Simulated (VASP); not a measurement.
# Ti3Cl in VASP: notebook

Ti3Cl is run at these levels: PBE; tasks: relaxation of the atoms.

Program: VASP 6.6.1. These are calculated values, not measurements. Logs are shortened: lines on timing, memory, paths and dates and some standing lists are left out, and cuts for length are marked.

### Step 1. The cell of the first run

The cell holds a slab with vacuum, 4 atoms: a = 2.908 Å, b = 2.908 Å, c = 19.306 Å, α = 90.00°, β = 90.00°, γ = 90.00°.

### Step 2. Relaxation of the atoms, PBE

INCAR

```
SYSTEM = Ti3Cl
PREC = Accurate
ENCUT = 450
EDIFF = 1E-7
ISMEAR = 0
SIGMA = 0.1
LREAL = .False.
LASPH = .True.
NELM = 120
ALGO = Normal
ISIF = 2
LWAVE = .False.
LCHARG = .False.
LDIPOL = .True.
IDIPOL = 3
DIPOL = 0.5 0.5 0.364
GGA = PE
IBRION = 2
NSW = 36
EDIFFG = -0.025
GGA_COMPAT = .False.
NELMIN = 4
NELMDL = -8
```

KPOINTS

```
regular mesh
0
Gamma
  9 9 1
  0 0 0
```

POSCAR

```
Ti3Cl
1.0
    2.9075446952      0.0000000000      0.0000000000
    0.0000000000      2.9075446952      0.0000000000
    0.0000000000      0.0000000000     19.3059824261
Ti Cl
3 1
Selective dynamics
Direct
    0.5000000000      0.5000000000      0.2071896634  F F F
    0.0000000000      0.0000000000      0.3057583540  F F F
    0.5000000000      0.5000000000      0.4043297178  F F F
    0.5000000000      0.5000000000      0.5400389473  F F T
```

Potentials or basis: VASP PAW PBE potentials, release 64 (Ti_sv, Cl).

On the command line:

```bash
cat potpaw_PBE.64/Ti_sv/POTCAR potpaw_PBE.64/Cl/POTCAR > POTCAR
mpirun -np 1 vasp_std > vasp.out
```

OUTCAR:

```text
SYSTEM = Ti3Cl
   PREC = Accurate
   ENCUT = 450
   EDIFF = 1E-7
   ISMEAR = 0
   LREAL = .False.
   LASPH = .True.
   NELM = 120
   ISIF = 2
   GGA = PE
   IBRION = 2
   NSW = 36
   EDIFFG = -0.025
   NELMIN = 4
   NELMDL = -8

 ion  position               nearest neighbor table
   1  0.500  0.500  0.207-   2 2.80   2 2.80   2 2.80   2 2.80
   2  0.000  0.000  0.306-   1 2.80   1 2.80   1 2.80   1 2.80   3 2.80   3 2.80   3 2.80   3 2.80

   3  0.500  0.500  0.404-   4 2.62   2 2.80   2 2.80   2 2.80   2 2.80
   4  0.500  0.500  0.540-   3 2.62

  LATTYP: Found a simple tetragonal cell.
 ALAT       =     2.9075446952
 C/A-ratio  =     6.6399606713

  Lattice vectors:

 A1 = (   2.9075446952,   0.0000000000,   0.0000000000)
 A2 = (   0.0000000000,   2.9075446952,   0.0000000000)
 A3 = (   0.0000000000,   0.0000000000,  19.3059824261)

Analysis of symmetry for initial positions (statically):
=====================================================================
 Subroutine PRICEL returns:
 Original cell was already a primitive cell.

 Routine SETGRP: Setting up the symmetry group for a
 simple tetragonal supercell.

 Subroutine GETGRP returns: Found  8 space group operations
 (whereof  8 operations were pure point group operations)
 out of a pool of 16 trial point group operations.

The static configuration has the point symmetry C_4v.

Analysis of symmetry for dynamics (positions and initial velocities):
=====================================================================
 Subroutine PRICEL returns:
 Original cell was already a primitive cell.

 Routine SETGRP: Setting up the symmetry group for a
 simple tetragonal supercell.

 Subroutine GETGRP returns: Found  8 space group operations
 (whereof  8 operations were pure point group operations)
 out of a pool of 16 trial point group operations.

The dynamic configuration has the point symmetry C_4v.

Analysis of constrained symmetry for selective dynamics:
=====================================================================
 Subroutine PRICEL returns:
 Original cell was already a primitive cell.

 Routine SETGRP: Setting up the symmetry group for a
 simple tetragonal supercell.

 Subroutine GETGRP returns: Found  8 space group operations
 (whereof  8 operations were pure point group operations)
 out of a pool of 16 trial point group operations.

The constrained configuration has the point symmetry C_4v.

 Subroutine INISYM returns: Found  8 space group operations
 (whereof  8 operations are pure point group operations),
 and found     1 'primitive' translations

----------------------------------------------------------------------------------------

                                     Primitive cell

  volume of cell :     163.2092

  direct lattice vectors                    reciprocal lattice vectors
     2.907544695  0.000000000  0.000000000     0.343932804  0.000000000  0.000000000
     0.000000000  2.907544695  0.000000000     0.000000000  0.343932804  0.000000000
     0.000000000  0.000000000 19.305982426     0.000000000  0.000000000  0.051797416

  length of vectors
     2.907544695  2.907544695 19.305982426     0.343932804  0.343932804  0.051797416

  position of ions in fractional coordinates (direct lattice)
     0.500000000  0.500000000  0.207189663
     0.000000000  0.000000000  0.305758354
     0.500000000  0.500000000  0.404329718
     0.500000000  0.500000000  0.540038947

  ion indices of the primitive-cell ions
   primitive index   ion index
                 1           1
                 2           2
                 3           3
                 4           4

----------------------------------------------------------------------------------------

 KPOINTS: regular mesh

Automatic generation of k-mesh.
 Grid dimensions read from file:
 generate k-points for:    9    9    1

 Generating k-lattice:

  Cartesian coordinates                     Fractional coordinates (reciprocal lattice)
     0.038214756  0.000000000  0.000000000     0.111111111  0.000000000  0.000000000
     0.000000000  0.038214756  0.000000000     0.000000000  0.111111111  0.000000000
     0.000000000  0.000000000  0.051797416     0.000000000  0.000000000  1.000000000

  Length of vectors
     0.038214756  0.038214756  0.051797416

  Shift w.r.t. Gamma in fractional coordinates (k-lattice)
     0.000000000  0.000000000  0.000000000

 Subroutine IBZKPT returns following result:
 ===========================================

 Found     15 irreducible k-points:

 Following reciprocal coordinates:
            Coordinates               Weight
  0.000000  0.000000  0.000000      1.000000
  0.111111  0.000000  0.000000      4.000000
  0.222222  0.000000  0.000000      4.000000
  0.333333  0.000000  0.000000      4.000000
  0.444444  0.000000  0.000000      4.000000
  0.111111  0.111111  0.000000      4.000000
  0.222222  0.111111  0.000000      8.000000
  0.333333  0.111111  0.000000      8.000000
  0.444444  0.111111  0.000000      8.000000
  0.222222  0.222222  0.000000      4.000000
  0.333333  0.222222  0.000000      8.000000
  0.444444  0.222222  0.000000      8.000000
  0.333333  0.333333  0.000000      4.000000
  0.444444  0.333333  0.000000      8.000000
  0.444444  0.444444  0.000000      4.000000
   k-points           NKPTS =     15   k-points in BZ     NKDIM =     15   number of bands    NBANDS=     25
   number of dos      NEDOS =    301   number of ions     NIONS =      4
   total plane-waves  NPLWV =  56000
   dimension x,y,z NGX =    20 NGY =   20 NGZ =  140
   dimension x,y,z NGXF=    40 NGYF=   40 NGZF=  280
   ions per type =               3   1
   NGX,Y,Z   is equivalent  to a cutoff of  11.44, 11.44, 12.06 a.u.
   NGXF,Y,Z  is equivalent  to a cutoff of  22.87, 22.87, 24.11 a.u.
 SYSTEM =  Ti3Cl
   PREC   = accura    normal or accurate (medium, high low for compatibility)
   ISTART =      0    job   : 0-new  1-cont  2-samecut
   ICHARG =      2    charge: 1-file 2-atom 10-const
   ISPIN  =      1    spin polarized calculation?
   LNONCOLLINEAR =      F non collinear calculations
   LSORBIT =      F    spin-orbit coupling
   LASPH  =      T    aspherical Exc in radial PAW
   ENCUT  =  450.0 eV  33.07 Ry    5.75 a.u.   5.03  5.03 33.39*2*pi/ulx,y,z
   NELM   =    120;   NELMIN=  4; NELMDL= -8     # of ELM steps
   EDIFF  = 0.1E-06   stopping-criterion for ELM
   LREAL  =      F    real-space projection
   EDIFFG = -.3E-01   stopping-criterion for IOM
   NSW    =     36    number of steps for IOM
   IBRION =      2    ionic relax: 0-MD 1-quasi-New 2-CG
   NFREE  =      1    steps in history (QN), initial steepest desc. (CG)
   ISIF   =      2    stress and relaxation
   ISYM   =      2    0-nonsym 1-usesym 2-fastsym
   POTIM  = 0.5000    time-step for ionic-motion
   TEBEG  =    0.0;   TEEND  =   0.0 temperature during run
   PSTRESS=    0.0 pullay stress
   NELECT =      43.0000    total number of electrons
   NUPDOWN=      -1.0000    fix difference up-down
   EMIN   =  10.00;   EMAX   =-10.00  energy-range for DOS
   EFERMI =   0.00;   METHOD = LEGACY
   ISMEAR =     0;   SIGMA  =   0.10  broadening in eV -4-tet -1-fermi 0-gaus
   EFERMI_NEDOS =   21; number of points for ismear=-14 and -15
   IALGO  =     38    algorithm
   IMIX   =      4    mixing-type and parameters
     AMIX     =   0.40;   BMIX     =  1.00
     AMIX_MAG =   1.60;   BMIX_MAG =  1.00
  volume/ion in A,a.u.               =      40.80       275.35
  Fermi-wavevector in a.u.,A,eV,Ry     =   1.049501  1.983269 14.986161  1.101452
  Thomas-Fermi vector in A             =   2.184466
   LORBIT       =      0    0 simple, 1 ext, 2 COOP (PROOUT), +10 PAW based schemes
   GGA     = PE    functional components
   LHFCALC =     F    Hartree Fock is set to
   AEXX    =    0.0000 exact exchange contribution
   IVDW    =     0    specifies the selected vdW correction
   LEPSILON=     F    determine dielectric tensor
   LRPA    =     F    only Hartree local field effects (RPA)
 conjugate gradient relaxation of ions
 non-spin polarized calculation
 Gauss-broadening in eV      SIGMA  =   0.10
  energy-cutoff  :      450.00
  volume of cell :      163.21
 maximum number of plane-waves:      3564
   NGX = 11   NGY = 11   NGZ = 67

--------------------------------------- Ionic step        1  -------------------------------------------

 number of electron      43.0000035 magnetization

 Free energy of the ion-electron system (eV)
  ---------------------------------------------------
  ext. energy  EPLUGINS =         0.00000000
  ---------------------------------------------------
  free energy    TOTEN  =       -24.70342423 eV

  energy without entropy =      -24.66307817  energy(sigma->0) =      -24.68325120

------------------------ aborting loop because EDIFF is reached ----------------------------------------

  FORCE on cell =-STRESS in cart. coord.  units (eV):
  Direction    XX          YY          ZZ          XY          YZ          ZX
  --------------------------------------------------------------------------------------
  -------------------------------------------------------------------------------------
  Total        0.9683153      0.9683153     -3.9372271      0.0000000      0.0000000      0.0000000
  in kB        9.5056683      9.5056683    -38.6506089      0.0000000      0.0000000      0.0000000
  external PRESSURE =      -6.5464241 kB  Pullay stress =       0.0000000 kB
[... 95 lines left out ...]
  FREE ENERGIE OF THE ION-ELECTRON SYSTEM (eV)
  ---------------------------------------------------
  free  energy   TOTEN  =       -25.2074532719 eV

  energy  without entropy=      -25.1675837302  energy(sigma->0) =      -25.18751850

 vacuum level on the upper side and lower side of the slab       (xc-potential included)        -0.059        -0.417

 dipolmoment           0.000000      0.000000     -0.094111 electrons x Angstroem

[... ionic steps 4 to 9 ...]

--------------------------------------- Ionic step       10  -------------------------------------------

 number of electron      43.0000033 magnetization

------------------------ aborting loop because EDIFF is reached ----------------------------------------

  FORCE on cell =-STRESS in cart. coord.  units (eV):
  Direction    XX          YY          ZZ          XY          YZ          ZX
  --------------------------------------------------------------------------------------
  -------------------------------------------------------------------------------------
  Total        3.2596845      3.2596845      0.8470199      0.0000000      0.0000000      0.0000000
  in kB       31.9993711     31.9993711      8.3149475      0.0000000      0.0000000      0.0000000
  external PRESSURE =      24.1045632 kB  Pullay stress =       0.0000000 kB
[... 61 lines left out ...]
  energy  without entropy=      -25.2482804414  energy(sigma->0) =      -25.26701727

--------------------------------------- Ionic step       12  -------------------------------------------

 number of electron      43.0000033 magnetization

 dipolmoment           0.000000      0.000000      0.103329 electrons x Angstroem

 Free energy of the ion-electron system (eV)
  ---------------------------------------------------
  ext. energy  EPLUGINS =         0.00000000
  ---------------------------------------------------
  free energy    TOTEN  =       -25.28575413 eV

  energy without entropy =      -25.24828007  energy(sigma->0) =      -25.26701710

 E-fermi :   0.3846     XC(G=0):  -5.5754

 val. band max:        0.3801893818   @ k =   0.3333   0.1111   0.0000
 cond. band min:       0.3856246273   @ k =   0.4444   0.4444   0.0000
 fundamental gap:      0.0054352454
 Fermi energy:         0.3846016763

 k-point     1 :       0.0000    0.0000    0.0000
  band No.  band energies     occupation
      1     -56.4101      2.00000
      2     -56.2790      2.00000
      3     -55.9146      2.00000
      4     -32.8341      2.00000
      5     -32.6552      2.00000
      6     -32.4452      2.00000
[... 409 lines left out ...]
     24       2.6094      0.00000
     25       2.7301      0.00000

------------------------ aborting loop because EDIFF is reached ----------------------------------------

 vacuum level on the upper side and lower side of the slab       (xc-potential included)         0.919        -1.327

  FORCE on cell =-STRESS in cart. coord.  units (eV):
  Direction    XX          YY          ZZ          XY          YZ          ZX
  --------------------------------------------------------------------------------------
  -------------------------------------------------------------------------------------
  Total        3.2597183      3.2597183      0.8511098      0.0000000      0.0000000      0.0000000
  in kB       31.9997026     31.9997026      8.3550966      0.0000000      0.0000000      0.0000000
  external PRESSURE =      24.1181672 kB  Pullay stress =       0.0000000 kB

 VOLUME and BASIS-vectors are now :
 -----------------------------------------------------------------------------
  energy-cutoff  :      450.00
  volume of cell :      163.21
      direct lattice vectors                 reciprocal lattice vectors
     2.907544695  0.000000000  0.000000000     0.343932804  0.000000000  0.000000000
     0.000000000  2.907544695  0.000000000     0.000000000  0.343932804  0.000000000
     0.000000000  0.000000000 19.305982426     0.000000000  0.000000000  0.051797416
[... 10 lines left out ...]
  FREE ENERGIE OF THE ION-ELECTRON SYSTEM (eV)
  ---------------------------------------------------
  free  energy   TOTEN  =       -25.2857541258 eV

  energy  without entropy=      -25.2482800716  energy(sigma->0) =      -25.26701710

 reached required accuracy - stopping structural energy minimisation

 vacuum level on the upper side and lower side of the slab         6.170         3.862
```

Wall time 19 min (1 thread of Intel Xeon 8259CL, shared host); peak memory 0.25 GiB.

What came out:

```
Free energy               : -25.2858 eV
Energy gained by relaxing : 145.6 meV/atom
Ionic steps               : 12
Band gap on the k mesh    : zero (an odd number of electrons rules out a gap without spin polarisation)
```

The path:
```csv
step,energy change (eV),largest force on free atoms (eV/Å),pressure (GPa)
1,0.0000,1.7102,-0.65
2,-0.1408,1.6918,-0.34
3,-0.5040,1.0809,1.22
4,1.4525,13.8338,10.50
5,-0.5395,0.8897,1.55
6,-0.5308,1.4459,3.44
7,-0.5787,0.3329,2.18
8,-0.5819,0.1214,2.52
9,-0.5823,0.0275,2.41
10,-0.5823,0.0269,2.41
11,-0.5823,0.0250,2.41
12,-0.5823,0.0250,2.41
```

Final structure:
```xyz
4
Lattice="2.9075 0.0000 0.0000 0.0000 2.9075 0.0000 0.0000 0.0000 19.3060" Properties=species:S:1:pos:R:3 pbc="T T T"
Ti    1.4538    1.4538    4.0000
Ti    0.0000    0.0000    5.9030
Ti    1.4538    1.4538    7.8060
Cl    1.4538    1.4538    9.9802
```

Caveat: an odd number of electrons without spin polarisation forces a metal; a magnetic or distorted state may lie lower.

### Step 3. Relaxation of the atoms, PBE

Changes to INCAR since step 2:

```diff
@@ -15,3 +15,3 @@
 IDIPOL = 3
-DIPOL = 0.5 0.5 0.364
+DIPOL = 0.5 0.5 0.348
 GGA = PE
```

KPOINTS is that of step 2.

Changes to POSCAR since step 2:

```diff
@@ -12,2 +12,2 @@
     0.5000000000      0.5000000000      0.4043297178  F F F
-    0.5000000000      0.5000000000      0.5400389473  F F T
+    1.0000000000      1.0000000000      0.4758332291  F F T
```

Potentials or basis: VASP PAW PBE potentials, release 64 (Ti_sv, Cl).

On the command line:

```bash
cat potpaw_PBE.64/Ti_sv/POTCAR potpaw_PBE.64/Cl/POTCAR > POTCAR
mpirun -np 1 vasp_std > vasp.out
```

It took 6.9 min on 1 thread of Intel Xeon 8259CL, shared host; peak memory 0.25 GiB.

Results (log left out):

* Free energy: -26.0044 eV
* Energy gained by relaxing: 18.7 meV/atom
* Ionic steps: 4
* Band gap on the k mesh: zero (an odd number of electrons rules out a gap without spin polarisation)

Step by step:
```tsv
step	energy change (eV)	largest force on free atoms (eV/Å)	pressure (GPa)
1	0.0000	0.9653	3.43
2	-0.0380	0.6697	3.10
3	-0.0746	0.0323	2.40
4	-0.0747	0.0013	2.37
```

Final structure:
```
Ti Cl
1.0
     2.90754    0.00000    0.00000
     0.00000    2.90754    0.00000
     0.00000    0.00000   19.30598
Ti Cl
3 1
Direct
  0.50000 0.50000 0.20719
  0.00000 0.00000 0.30576
  0.50000 0.50000 0.40433
  0.00000 0.00000 0.48399
```

Levels at points of the mesh, in eV from the Fermi level:
| k point | band 18 | band 19 | band 20 | band 21 | band 22 | band 23 | band 24 | band 25 |
| --- | --- | --- | --- | --- | --- | --- | --- | --- |
| (0.00, 0.00, 0.00) | -2.97 | -1.93 | -1.28 | -0.95 | -0.01 | 0.59 | 1.09 | 1.09 |

Caveat: an odd number of electrons without spin polarisation forces a metal; a magnetic or distorted state may lie lower.

The gap in the log of VASP goes by the Fermi energy; the results here count the filled bands.